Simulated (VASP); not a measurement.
# LiRh in VASP: further runs

The runs below take LiRh through single point, with r2SCAN.

Everything below comes from runs of VASP 6.6.1. Logs are shortened: lines on timing, memory, paths and dates and some standing lists are left out, and cuts for length are marked.

### Step 1. The cell of the first run

Symmetry: P-6m2, No. 187, hexagonal system. The conventional cell has a = 2.652 Å, b = 2.652 Å, c = 4.327 Å, α = 90.00°, β = 90.00°, γ = 120.00°. Within 3.5 Å of Li (site symmetry -6m2) lie 6 Rh at 2.65 Å and 6 Li at 2.65 Å. Within 3.5 Å of Rh (site symmetry -6m2) lie 6 Li at 2.65 Å and 6 Rh at 2.65 Å.

### Step 2. Single point, r2SCAN

POSCAR reads:

```
LiRh
1.0
    2.6523000000      0.0000000000      0.0000000000
   -1.3261500000      2.2969600000      0.0000000000
    0.0000000000      0.0000000000      4.3266000000
Li Rh
1 1
Direct
    0.0000000000      0.0000000000      0.5000000000
    0.6666666667      0.3333333333      0.0000000000
```

INCAR.step1 reads:

```
PREC = Accurate ; ENCUT = 830
ISMEAR = 1 ; SIGMA = 0.02
LREAL = False ; LASPH = True
NELM = 120 ; NBANDS = 16
GGA = PE ; ALGO = Normal
EDIFF = 1E-5 ; LWAVE = True
LCHARG = False ; GGA_COMPAT = False
```

INCAR.step2 reads:

```
PREC = Accurate ; ENCUT = 830
EDIFF = 1E-6 ; ISMEAR = 1
SIGMA = 0.02 ; LREAL = False
LASPH = True ; NELM = 120
ALGO = Normal ; ISIF = 2
LWAVE = False ; LCHARG = True
METAGGA = R2SCAN ; LMIXTAU = True
LELF = True ; LVHAR = True
NBANDS = 16 ; ISTART = 1
GGA_COMPAT = False
```

KPOINTS reads:

```
regular mesh
0
Gamma
  8 8 4
```

Potentials or basis: VASP PAW PBE potentials, release 64 (Li_sv, Rh_pv).

On the command line:

```bash
$ cat potpaw_PBE.64/Li_sv/POTCAR potpaw_PBE.64/Rh_pv/POTCAR > POTCAR
$ cp INCAR.step1 INCAR
$ mpirun -np 1 vasp_std > vasp.out
$ cp INCAR.step2 INCAR
$ mpirun -np 1 vasp_std > vasp.out
```

OUTCAR:

```text
PREC = Accurate
   ENCUT = 830
   EDIFF = 1E-6
   ISMEAR = 1
   LREAL = False
   LASPH = True
   NELM = 120
   ISIF = 2
   METAGGA = R2SCAN
   ISTART = 1

 ion  position               nearest neighbor table
   1  0.000  0.000  0.500-   2 2.65   2 2.65   2 2.65   2 2.65   2 2.65   2 2.65
   2  0.667  0.333  0.000-   1 2.65   1 2.65   1 2.65   1 2.65   1 2.65   1 2.65

  LATTYP: Found a hexagonal cell.
 ALAT       =     2.6523000000
 C/A-ratio  =     1.6312634317

  Lattice vectors:

 A1 = (   2.6523000000,   0.0000000000,   0.0000000000)
 A2 = (  -1.3261500000,   2.2969600000,   0.0000000000)
 A3 = (   0.0000000000,   0.0000000000,   4.3266000000)

Analysis of symmetry for initial positions (statically):
=====================================================================
 Subroutine PRICEL returns:
 Original cell was already a primitive cell.

 Routine SETGRP: Setting up the symmetry group for a
 hexagonal supercell.

 Subroutine GETGRP returns: Found 12 space group operations
 (whereof 12 operations were pure point group operations)
 out of a pool of 24 trial point group operations.

The static configuration has the point symmetry D_3h.

Analysis of symmetry for dynamics (positions and initial velocities):
=====================================================================
 Subroutine PRICEL returns:
 Original cell was already a primitive cell.

 Routine SETGRP: Setting up the symmetry group for a
 hexagonal supercell.

 Subroutine GETGRP returns: Found 12 space group operations
 (whereof 12 operations were pure point group operations)
 out of a pool of 24 trial point group operations.

The dynamic configuration has the point symmetry D_3h.

 Subroutine INISYM returns: Found 12 space group operations
 (whereof 12 operations are pure point group operations),
 and found     1 'primitive' translations

----------------------------------------------------------------------------------------

                                     Primitive cell

  volume of cell :      26.3586

  direct lattice vectors                    reciprocal lattice vectors
     2.652300000  0.000000000  0.000000000     0.377031256  0.217679019  0.000000000
    -1.326150000  2.296960000  0.000000000     0.000000000  0.435358038  0.000000000
     0.000000000  0.000000000  4.326600000     0.000000000  0.000000000  0.231128369

  length of vectors
     2.652300000  2.652300711  4.326600000     0.435358155  0.435358038  0.231128369

  position of ions in fractional coordinates (direct lattice)
     0.000000000  0.000000000  0.500000000
     0.666666667  0.333333333  0.000000000

  ion indices of the primitive-cell ions
   primitive index   ion index
                 1           1
                 2           2

----------------------------------------------------------------------------------------

 KPOINTS: regular mesh

Automatic generation of k-mesh.
 Grid dimensions read from file:
 generate k-points for:    8    8    4

 Generating k-lattice:

  Cartesian coordinates                     Fractional coordinates (reciprocal lattice)
     0.047128907  0.027209877  0.000000000     0.125000000  0.000000000  0.000000000
     0.000000000  0.054419755  0.000000000     0.000000000  0.125000000  0.000000000
     0.000000000  0.000000000  0.057782092     0.000000000  0.000000000  0.250000000

  Length of vectors
     0.054419769  0.054419755  0.057782092

  Shift w.r.t. Gamma in fractional coordinates (k-lattice)
     0.000000000  0.000000000  0.000000000

 Subroutine IBZKPT returns following result:
 ===========================================

 Found     30 irreducible k-points:

 Following reciprocal coordinates:
            Coordinates               Weight
  0.000000  0.000000  0.000000      1.000000
  0.125000  0.000000  0.000000      6.000000
  0.250000  0.000000  0.000000      6.000000
  0.375000 -0.000000  0.000000      6.000000
  0.500000  0.000000  0.000000      3.000000
  0.125000  0.125000  0.000000      6.000000
[... 16 lines left out ...]
  0.250000  0.000000  0.500000      6.000000
  0.375000 -0.000000  0.500000      6.000000
 [... further k-points ...]
   k-points           NKPTS =     30   k-points in BZ     NKDIM =     30   number of bands    NBANDS=     16
   number of dos      NEDOS =    301   number of ions     NIONS =      2
   total plane-waves  NPLWV =  32928
   dimension x,y,z NGX =    28 NGY =   28 NGZ =   42
   dimension x,y,z NGXF=    56 NGYF=   56 NGZF=   84
   ions per type =               1   1
   NGX,Y,Z   is equivalent  to a cutoff of  17.55, 17.55, 16.14 a.u.
   NGXF,Y,Z  is equivalent  to a cutoff of  35.10, 35.10, 32.28 a.u.
 SYSTEM =  unknown system
   PREC   = accura    normal or accurate (medium, high low for compatibility)
   ISTART =      1    job   : 0-new  1-cont  2-samecut
   ICHARG =      0    charge: 1-file 2-atom 10-const
   ISPIN  =      1    spin polarized calculation?
   LNONCOLLINEAR =      F non collinear calculations
   LSORBIT =      F    spin-orbit coupling
   LASPH  =      T    aspherical Exc in radial PAW
   ENCUT  =  830.0 eV  61.00 Ry    7.81 a.u.   6.23  6.23 10.16*2*pi/ulx,y,z
   NELM   =    120;   NELMIN=  2; NELMDL=  0     # of ELM steps
   EDIFF  = 0.1E-05   stopping-criterion for ELM
   LREAL  =      F    real-space projection
   EDIFFG = 0.1E-04   stopping-criterion for IOM
   NSW    =      0    number of steps for IOM
   IBRION =     -1    ionic relax: 0-MD 1-quasi-New 2-CG
   NFREE  =      0    steps in history (QN), initial steepest desc. (CG)
   ISIF   =      2    stress and relaxation
   ISYM   =      2    0-nonsym 1-usesym 2-fastsym
   POTIM  = 0.5000    time-step for ionic-motion
   TEBEG  =    0.0;   TEEND  =   0.0 temperature during run
   PSTRESS=    0.0 pullay stress
   NELECT =      18.0000    total number of electrons
   NUPDOWN=      -1.0000    fix difference up-down
   EMIN   =  10.00;   EMAX   =-10.00  energy-range for DOS
   EFERMI =   0.00;   METHOD = LEGACY
   ISMEAR =     1;   SIGMA  =   0.02  broadening in eV -4-tet -1-fermi 0-gaus
   EFERMI_NEDOS =   21; number of points for ismear=-14 and -15
   IALGO  =     38    algorithm
   IMIX   =      4    mixing-type and parameters
     AMIX     =   0.40;   BMIX     =  1.00
     AMIX_MAG =   1.60;   BMIX_MAG =  1.00
  volume/ion in A,a.u.               =      13.18        88.94
  Fermi-wavevector in a.u.,A,eV,Ry     =   1.441644  2.724312 28.277501  2.078338
  Thomas-Fermi vector in A             =   2.560253
   LORBIT       =      0    0 simple, 1 ext, 2 COOP (PROOUT), +10 PAW based schemes
   METAGGA = R2SCAN    functional components
   LHFCALC =     F    Hartree Fock is set to
   AEXX    =    0.0000 exact exchange contribution
   IVDW    =     0    specifies the selected vdW correction
   LEPSILON=     F    determine dielectric tensor
   LRPA    =     F    only Hartree local field effects (RPA)
 non-spin polarized calculation
 Methfessel and Paxton  Order N= 1 SIGMA  =   0.02
  energy-cutoff  :      830.00
  volume of cell :       26.36
 maximum number of plane-waves:      1448
 NGX is ok and might be reduce to    28
   NGX = 13   NGY = 13   NGZ = 21

 number of electron      18.0000001 magnetization

 Free energy of the ion-electron system (eV)
  ---------------------------------------------------
  ext. energy  EPLUGINS =         0.00000000
  ---------------------------------------------------
  free energy    TOTEN  =       -26.87526824 eV

  energy without entropy =      -26.87523973  energy(sigma->0) =      -26.87525874

 E-fermi :   6.4476     XC(G=0): -12.1073

 val. band max:        6.4370540969   @ k =   0.2500   0.0000   0.2500
 cond. band min:       6.4513564021   @ k =   0.1250   0.1250   0.0000
 fundamental gap:      0.0143023052
 Fermi energy:         6.4476332936

 k-point     1 :       0.0000    0.0000    0.0000
  band No.  band energies     occupation
      1     -40.5887      2.00000
      2     -40.4522      2.00000
      3     -40.4458      2.00000
      4     -40.4458      2.00000
      5       0.4189      2.00000
      6       2.7800      2.00000
[... 8 lines left out ...]
     15      26.5268      0.00000
     16      26.5269      0.00000

 k-point     2 :       0.1250    0.0000    0.0000
  band No.  band energies     occupation
      1     -40.5738      2.00000
      2     -40.5567      2.00000
      3     -40.4703      2.00000
      4     -40.4369      2.00000
      5       0.9858      2.00000
      6       3.0047      2.00000
[... 8 lines left out ...]
     15      25.0675      0.00000
     16      26.0470      0.00000

 k-point     3 :       0.2500    0.0000    0.0000
  band No.  band energies     occupation
      1     -40.8033      2.00000
      2     -40.5379      2.00000
      3     -40.5290      2.00000
      4     -40.4171      2.00000
      5       2.0160      2.00000
      6       3.3108      2.00000
[... 8 lines left out ...]
     15      24.7635      0.00000
     16      25.0671      0.00000

 k-point     4 :       0.3750   -0.0000    0.0000
  band No.  band energies     occupation
      1     -41.0441      2.00000
      2     -40.5873      2.00000
      3     -40.5018      2.00000
      4     -40.3972      2.00000
      5       1.8360      2.00000
      6       3.1361      2.00000
[... 8 lines left out ...]
     15      21.5025      0.00000
     16      23.9898      0.00000
[... 324 lines left out ...]
 k-point    22 :       0.1250    0.0000    0.5000
  band No.  band energies     occupation
      1     -40.6614      2.00000
      2     -40.5498      2.00000
      3     -40.4702      2.00000
      4     -40.3555      2.00000
      5       1.3345      2.00000
      6       4.1399      2.00000
[... 8 lines left out ...]
     15      25.0665      0.00000
     16      25.2662      0.00000

 k-point    23 :       0.2500    0.0000    0.5000
  band No.  band energies     occupation
      1     -40.7967      2.00000
      2     -40.6048      2.00000
      3     -40.5290      2.00000
      4     -40.3569      2.00000
      5       2.2515      2.00000
      6       3.4805      2.00000
[... 8 lines left out ...]
     15      23.4478      0.00000
     16      23.7798      0.00000

 k-point    24 :       0.3750   -0.0000    0.5000
  band No.  band energies     occupation
      1     -41.0379      2.00000
      2     -40.5873      2.00000
      3     -40.5399      2.00000
      4     -40.3664      2.00000
      5       1.8818      2.00000
      6       2.8881      2.00000
[... 8 lines left out ...]
     15      22.7676      0.00000
     16      22.7849      0.00000

 [... further k-points ...]
[... 5 lines left out ...]
  --------------------------------------------------------------------------------------
  -------------------------------------------------------------------------------------
  Total       -0.1605126     -0.1605127      0.0012603      0.0000000     -0.0000000     -0.0000000
  in kB       -9.7565657     -9.7565727      0.0766086      0.0000000     -0.0000000     -0.0000000
  external PRESSURE =      -6.4788433 kB  Pullay stress =       0.0000000 kB

 VOLUME and BASIS-vectors are now :
 -----------------------------------------------------------------------------
  energy-cutoff  :      830.00
  volume of cell :       26.36
      direct lattice vectors                 reciprocal lattice vectors
     2.652300000  0.000000000  0.000000000     0.377031256  0.217679019  0.000000000
    -1.326150000  2.296960000  0.000000000     0.000000000  0.435358038  0.000000000
     0.000000000  0.000000000  4.326600000     0.000000000  0.000000000  0.231128369

 POSITION                                       TOTAL-FORCE (eV/Angst)
 -----------------------------------------------------------------------------------
      0.00000      0.00000      2.16330        -0.000000     -0.000000      0.000000
      1.32615      0.76565      0.00000         0.000000      0.000000      0.000000
 -----------------------------------------------------------------------------------
    total drift:                               -0.000000      0.000000      0.000000

  FREE ENERGIE OF THE ION-ELECTRON SYSTEM (eV)
  ---------------------------------------------------
  free  energy   TOTEN  =       -26.8752682370 eV

  energy  without entropy=      -26.8752397332  energy(sigma->0) =      -26.87525874
```

Run time: 97 s. Hardware: 1 thread of Intel Xeon Platinum 8488C (Sapphire Rapids), shared host; peak memory 0.2 GiB.

What came out:

```
Free energy            : -26.8753 eV
Pressure               : -0.6 GPa
Band gap on the k mesh : zero (band 9 reaches 8.24 eV, above the bottom of band 10 at 6.38 eV)
```

Caveat: the k points lie up to 0.36 Å⁻¹ apart; the PAW data sets were made with another functional, which shifts forces and pressure a little.

### Step 3. Single point, r2SCAN

Changes to POSCAR since step 2:

```diff
@@ -9,2 +9,2 @@
     0.0000000000      0.0000000000      0.5000000000
-    0.6666666667      0.3333333333      0.0000000000
+    0.6289635411      0.3333333333      0.0000000000
```

INCAR.step1 reads:

```
PREC = Accurate
ENCUT = 830
ISMEAR = 1
SIGMA = 0.02
LREAL = False
LASPH = True
NELM = 120
NBANDS = 16
GGA = PE
ALGO = Normal
EDIFF = 1E-5
LWAVE = True
LCHARG = False
GGA_COMPAT = False
```

INCAR.step2 reads:

```
PREC = Accurate
ENCUT = 830
EDIFF = 1E-6
ISMEAR = 1
SIGMA = 0.02
LREAL = False
LASPH = True
NELM = 120
ALGO = Normal
ISIF = 2
LWAVE = False
LCHARG = True
METAGGA = R2SCAN
LMIXTAU = True
LELF = True
LVHAR = True
NBANDS = 16
ISTART = 1
GGA_COMPAT = False
```

KPOINTS reads:

```
Automatic mesh
0
Gamma
  8 8 4
```

Potentials or basis: VASP PAW PBE potentials, release 64 (Li_sv, Rh_pv).

On the command line:

```bash
$ cat potpaw_PBE.64/Li_sv/POTCAR potpaw_PBE.64/Rh_pv/POTCAR > POTCAR
$ cp INCAR.step1 INCAR
$ mpirun -np 1 vasp_std > vasp.out
$ cp INCAR.step2 INCAR
$ mpirun -np 1 vasp_std > vasp.out
```

It took 4.3 min on 1 thread of Intel Xeon Platinum 8488C (Sapphire Rapids), shared host; peak memory 0.24 GiB.

The run converged. Its results:

| Item | Value |
| --- | --- |
| Free energy | -26.8715 eV |
| Pressure | -0.6 GPa |
| Largest force | 0.076 eV/Å |
| Band gap on the k mesh | zero (band 9 reaches 8.24 eV, above the bottom of band 10 at 6.37 eV) |

Forces in eV/Å, atoms in the order of the input:
```
Li  -0.075 -0.009  0.000
Rh   0.075  0.009  0.000
```

Stress tensor (GPa, compression positive):
```
-1.02  1.03  0.00
 1.03 -0.97  0.00
 0.00  0.00  0.15
```

Levels at points of the mesh, in eV from the Fermi level:
```
           k point  band 7  band 8  band 9  band 10  band 11  band 12
(0.00, 0.00, 0.00)   -1.96   -1.95    0.39     0.40     0.89     8.40
(0.50, 0.00, 0.00)   -2.09   -0.33    1.79     2.03     5.19     8.76
(0.00, 0.50, 0.00)   -2.02   -0.33    1.79     1.83     5.41     8.58
(0.50, 0.50, 0.00)   -1.94   -0.34    1.61     1.79     5.66     8.39
(0.00, 0.00, 0.50)   -1.95   -1.94   -1.90     0.35     0.37    13.01
(0.50, 0.00, 0.50)   -0.71   -0.41    1.79     1.94     2.64     8.96
(0.00, 0.50, 0.50)   -0.72   -0.42    1.79     2.15     2.69     8.89
(0.50, 0.50, 0.50)   -0.74   -0.43    1.79     2.41     2.75     8.81
```

Caveat: the k points lie up to 0.36 Å⁻¹ apart; the PAW data sets were made with another functional, which shifts forces and pressure a little.

[end of part 1 of 2]
